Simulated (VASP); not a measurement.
# Ta2O5 (Pccm) in VASP: electric field gradients with PBE

Aim: the electric field gradients of Ta2O5 with PBE.

All numbers are computed with VASP 6.6.1; they aren't measurements. Logs are shortened: lines on timing, memory, paths and dates and some standing lists are left out, and cuts for length are marked.

### Step 1. The crystal as given

It takes space group Pccm (No. 49, orthorhombic). The conventional cell has a = 3.677 Å, b = 6.217 Å, c = 7.794 Å, α = 90.00°, β = 90.00°, γ = 90.00°. Ta (site symmetry 2/m) has 6 O at 1.95 to 2.16 Å as nearest neighbours. Ta (site symmetry 2/m) is surrounded by 6 O at 1.84 to 1.98 Å. O (site symmetry m) has 3 Ta at 1.98 to 2.16 Å and 1 O at 2.25 Å as nearest neighbours. Around O (site symmetry 222) lie 2 Ta at 1.95 Å. Around O (site symmetry 2/m) lie 2 Ta at 1.84 Å. O (site symmetry 222) is surrounded by 2 Ta at 1.95 Å.

### Step 2. Electric field gradients, PBE

The input, INCAR:

```
SYSTEM = Ta2O5
PREC = Accurate ; ENCUT = 520
EDIFF = 1E-8 ; ISMEAR = -1
SIGMA = 0.02 ; LREAL = .FALSE.
LASPH = .TRUE. ; NELM = 100
ALGO = Fast ; ISIF = 2
LWAVE = .FALSE. ; LCHARG = .FALSE.
GGA = PE ; LEFG = .TRUE.
NBANDS = 65
```

The input, KPOINTS:

```
Automatic mesh
0
G
  7 4 3
  0 0 0
```

The input, POSCAR:

```
Ta2O5
1.0
    3.6770000000      0.0000000000      0.0000000000
    0.0000000000      6.2170000000      0.0000000000
    0.0000000000      0.0000000000      7.7940000000
Ta O
4 10
Direct
    0.5000000000      0.5000000000      0.5000000000
    0.5000000000      0.5000000000      0.0000000000
    0.0000000000      0.0000000000      0.5000000000
    0.0000000000      0.0000000000      0.0000000000
    0.9980000000      0.6810000000      0.5000000000
    0.0020000000      0.3190000000      0.5000000000
    0.0020000000      0.6810000000      0.0000000000
    0.9980000000      0.3190000000      0.0000000000
    0.5000000000      0.5000000000      0.7500000000
    0.5000000000      0.5000000000      0.2500000000
    0.5000000000      0.0000000000      0.5000000000
    0.5000000000      0.0000000000      0.0000000000
    0.0000000000      0.0000000000      0.7500000000
    0.0000000000      0.0000000000      0.2500000000
```

Potentials or basis: VASP PAW PBE potentials, release 64 (Ta_pv, O).

Started as:

```bash
$ cat potpaw_PBE.64/Ta_pv/POTCAR potpaw_PBE.64/O/POTCAR > POTCAR
$ mpirun -np 1 vasp_std > vasp.out
```

OUTCAR:

```text
SYSTEM = Ta2O5
   PREC = Accurate
   ENCUT = 520
   EDIFF = 1E-8
   ISMEAR = -1
   LREAL = .FALSE.
   LASPH = .TRUE.
   NELM = 100
   ISIF = 2
   GGA = PE

 ion  position               nearest neighbor table
   1  0.500  0.500  0.500-   9 1.95  10 1.95   5 2.15   6 2.15   6 2.16   5 2.16
   2  0.500  0.500  0.000-   9 1.95  10 1.95   7 2.15   8 2.15   7 2.16   8 2.16
   3  0.000  0.000  0.500-  11 1.84  11 1.84  14 1.95  13 1.95   5 1.98   6 1.98
   4  0.000  0.000  0.000-  12 1.84  12 1.84  14 1.95  13 1.95   7 1.98   8 1.98
   5  0.998  0.681  0.500-   3 1.98   1 2.15   1 2.16
   6  0.002  0.319  0.500-   3 1.98   1 2.15   1 2.16
   7  0.002  0.681  0.000-   4 1.98   2 2.15   2 2.16
   8  0.998  0.319  0.000-   4 1.98   2 2.15   2 2.16
   9  0.500  0.500  0.750-   1 1.95   2 1.95
  10  0.500  0.500  0.250-   1 1.95   2 1.95
  11  0.500  0.000  0.500-   3 1.84   3 1.84
  12  0.500  0.000  0.000-   4 1.84   4 1.84
  13  0.000  0.000  0.750-   3 1.95   4 1.95
  14  0.000  0.000  0.250-   3 1.95   4 1.95

  LATTYP: Found a simple orthorhombic cell.
 ALAT       =     3.6770000000
 B/A-ratio  =     1.6907805276
 C/A-ratio  =     2.1196627686

  Lattice vectors:

 A1 = (   3.6770000000,   0.0000000000,   0.0000000000)
 A2 = (   0.0000000000,   6.2170000000,   0.0000000000)
 A3 = (   0.0000000000,   0.0000000000,   7.7940000000)

Analysis of symmetry for initial positions (statically):
=====================================================================
 Subroutine PRICEL returns:
 Original cell was already a primitive cell.

 Routine SETGRP: Setting up the symmetry group for a
 simple orthorhombic supercell.

 Subroutine GETGRP returns: Found  8 space group operations
 (whereof  4 operations were pure point group operations)
 out of a pool of  8 trial point group operations.

The static configuration has the point symmetry C_2h.
 The point group associated with its full space group is D_2h.

Analysis of symmetry for dynamics (positions and initial velocities):
=====================================================================
 Subroutine PRICEL returns:
 Original cell was already a primitive cell.

 Routine SETGRP: Setting up the symmetry group for a
 simple orthorhombic supercell.
[... 1813 lines left out ...]

 POSITION                                       TOTAL-FORCE (eV/Angst)
 -----------------------------------------------------------------------------------
      1.83850      3.10850      3.89700         0.000000      0.000000      0.000000
      1.83850      3.10850      0.00000         0.000000      0.000000      0.000000
      0.00000      0.00000      3.89700         0.000000      0.000000      0.000000
      0.00000      0.00000      0.00000         0.000000      0.000000      0.000000
      3.66965      4.23378      3.89700         0.026490     -0.886504      0.000000
      0.00735      1.98322      3.89700        -0.026490      0.886504     -0.000000
      0.00735      4.23378      0.00000        -0.026490     -0.886504     -0.000000
      3.66965      1.98322      0.00000         0.026490      0.886504      0.000000
      1.83850      3.10850      5.84550         0.000000      0.000000      0.000000
      1.83850      3.10850      1.94850         0.000000      0.000000     -0.000000
      1.83850      0.00000      3.89700         0.000000      0.000000      0.000000
      1.83850      0.00000      0.00000         0.000000      0.000000      0.000000
      0.00000      0.00000      5.84550         0.000000      0.000000      0.000000
      0.00000      0.00000      1.94850         0.000000      0.000000      0.000000
 -----------------------------------------------------------------------------------
    total drift:                                0.000000      0.000000     -0.000000

  FREE ENERGIE OF THE ION-ELECTRON SYSTEM (eV)
  ---------------------------------------------------
  free  energy   TOTEN  =      -131.6836113125 eV

  energy  without entropy=     -131.6835573499  energy(sigma->0) =     -131.68358433

 Electric field gradients (V/A^2)
---------------------------------------------------------------------
 ion       V_xx      V_yy      V_zz      V_xy      V_xz      V_yz
---------------------------------------------------------------------
   1     -30.710   605.864  -575.154   -16.720    -0.000    -0.000
   2     -30.710   605.864  -575.154    16.720    -0.000    -0.000
   3    -446.627   396.450    50.178    -3.900    -0.000     0.000
   4    -446.627   396.450    50.178     3.900    -0.000    -0.000
   5      63.406   -15.398   -48.008    -0.455     0.000    -0.000
   6      63.406   -15.398   -48.008    -0.455     0.000    -0.000
   7      63.406   -15.398   -48.008     0.455     0.000     0.000
   8      63.406   -15.398   -48.008     0.455     0.000     0.000
   9     -24.399    25.487    -1.088     0.000    -0.000     0.000
  10     -24.399    25.487    -1.088     0.000    -0.000     0.000
  11     -41.202    72.754   -31.551     0.291    -0.000     0.000
  12     -41.202    72.754   -31.551    -0.291    -0.000    -0.000
  13     -21.816    15.333     6.483    -0.000     0.000     0.000
  14     -21.816    15.333     6.483    -0.000     0.000    -0.000
---------------------------------------------------------------------

 Electric field gradients after diagonalization (V/A^2)
 (convention: |V_zz| > |V_xx| > |V_yy|)
----------------------------------------------------------------------
 ion       V_xx      V_yy      V_zz     asymmetry (V_yy - V_xx)/ V_zz
----------------------------------------------------------------------
   1    -575.154   -31.149   606.303       0.897
   2    -575.154   -31.149   606.303       0.897
   3     396.468    50.178  -446.646       0.775
   4     396.468    50.178  -446.646       0.775
   5     -48.008   -15.400    63.408       0.514
   6     -48.008   -15.400    63.408       0.514
   7     -48.008   -15.400    63.408       0.514
   8     -48.008   -15.400    63.408       0.514
   9     -24.399    -1.088    25.487       0.915
  10     -24.399    -1.088    25.487       0.915
  11     -41.203   -31.551    72.754       0.133
  12     -41.203   -31.551    72.754       0.133
  13      15.333     6.483   -21.816       0.406
  14      15.333     6.483   -21.816       0.406
----------------------------------------------------------------------

           NMR quadrupolar parameters

 Cq : quadrupolar parameter    Cq=e*Q*V_zz/h
 eta: asymmetry parameters     (V_yy - V_xx)/ V_zz
 Q  : nuclear electric quadrupole moment in mb (millibarn)
----------------------------------------------------------------------
 ion       Cq(MHz)       eta       Q (mb)
----------------------------------------------------------------------
   1       1.466       0.897       1.000
   2       1.466       0.897       1.000
   3      -1.080       0.775       1.000
   4      -1.080       0.775       1.000
   5       0.153       0.514       1.000
   6       0.153       0.514       1.000
   7       0.153       0.514       1.000
   8       0.153       0.514       1.000
   9       0.062       0.915       1.000
  10       0.062       0.915       1.000
  11       0.176       0.133       1.000
  12       0.176       0.133       1.000
  13      -0.053       0.406       1.000
  14      -0.053       0.406       1.000
----------------------------------------------------------------------
```

OSZICAR:

```text
N       E                     dE             d eps       ncg     rms          rms(c)
DAV:   1     0.993706484072E+03    0.99371E+03   -0.58400E+04  3120   0.161E+03
DAV:   2    -0.818033768695E+02   -0.10755E+04   -0.10442E+04  3758   0.457E+02
DAV:   3    -0.162768428717E+03   -0.80965E+02   -0.80372E+02  3527   0.129E+02
[... 13 lines left out ...]
RMM:  17    -0.131683611182E+03    0.27344E-06   -0.15787E-05  4181   0.135E-02    0.521E-03
RMM:  18    -0.131683611207E+03   -0.24929E-07   -0.28053E-06  4237   0.654E-03    0.710E-04
RMM:  19    -0.131683611318E+03   -0.11026E-06   -0.79719E-07  4285   0.279E-03    0.468E-04
RMM:  20    -0.131683611317E+03    0.10969E-08   -0.13575E-07  3650   0.116E-03    0.290E-04
RMM:  21    -0.131683611312E+03    0.40800E-08   -0.28180E-08  2766   0.625E-04
   1 F= -.13168361E+03 E0= -.13168358E+03  d E =-.539625E-04
```

It took 3.1 min on 1 thread of Intel Xeon 6975P-C (Granite Rapids), shared host; peak memory 0.38 GiB.

What came out:

```
Free energy            : -131.6836 eV
Pressure               : 9.4 GPa
Largest force          : 0.887 eV/Å
Band gap on the k mesh : 0.26 eV
```

Forces in eV/Å, atoms in the order of the input:
```
Ta   0.000  0.000  0.000
Ta   0.000  0.000  0.000
Ta   0.000  0.000  0.000
Ta   0.000  0.000  0.000
O    0.026 -0.887  0.000
O   -0.026  0.887  0.000
O   -0.026 -0.887  0.000
O    0.026  0.887  0.000
O    0.000  0.000  0.000
O    0.000  0.000  0.000
O    0.000  0.000  0.000
O    0.000  0.000  0.000
O    0.000  0.000  0.000
O    0.000  0.000  0.000
```

Stress tensor (GPa, compression positive):
```
10.31  0.00  0.00
 0.00 17.75  0.00
 0.00  0.00  0.23
```

Levels at points of the mesh, in eV from the valence-band top:
```csv
k point,band 48,band 49,band 50,band 51,band 52,band 53,band 54,band 55,band 56,band 57
"(0.00, 0.00, 0.00)",-1.36,-0.89,-0.81,-0.78,-0.61,0.33,0.57,0.78,1.12,2.19
"(0.00, 0.50, 0.00)",-1.79,-1.33,-1.24,-0.84,-0.62,0.80,1.22,1.41,1.42,2.38
```

Electric field gradients, principal values (V/Å²):
```tsv
atom	Vxx	Vyy	Vzz
1 Ta	-31.149	-575.154	606.303
2 Ta	-31.149	-575.154	606.303
3 Ta	50.178	396.468	-446.646
4 Ta	50.178	396.468	-446.646
5 O	-15.400	-48.008	63.408
6 O	-15.400	-48.008	63.408
7 O	-15.400	-48.008	63.408
8 O	-15.400	-48.008	63.408
9 O	-1.088	-24.399	25.487
10 O	-1.088	-24.399	25.487
11 O	-31.551	-41.203	72.754
12 O	-31.551	-41.203	72.754
13 O	6.483	15.333	-21.816
14 O	6.483	15.333	-21.816
```

Caveat: spin-orbit coupling is left out, which moves the levels of the heavy elements; an odd mesh through Γ misses points on the zone boundary, where band edges often lie.
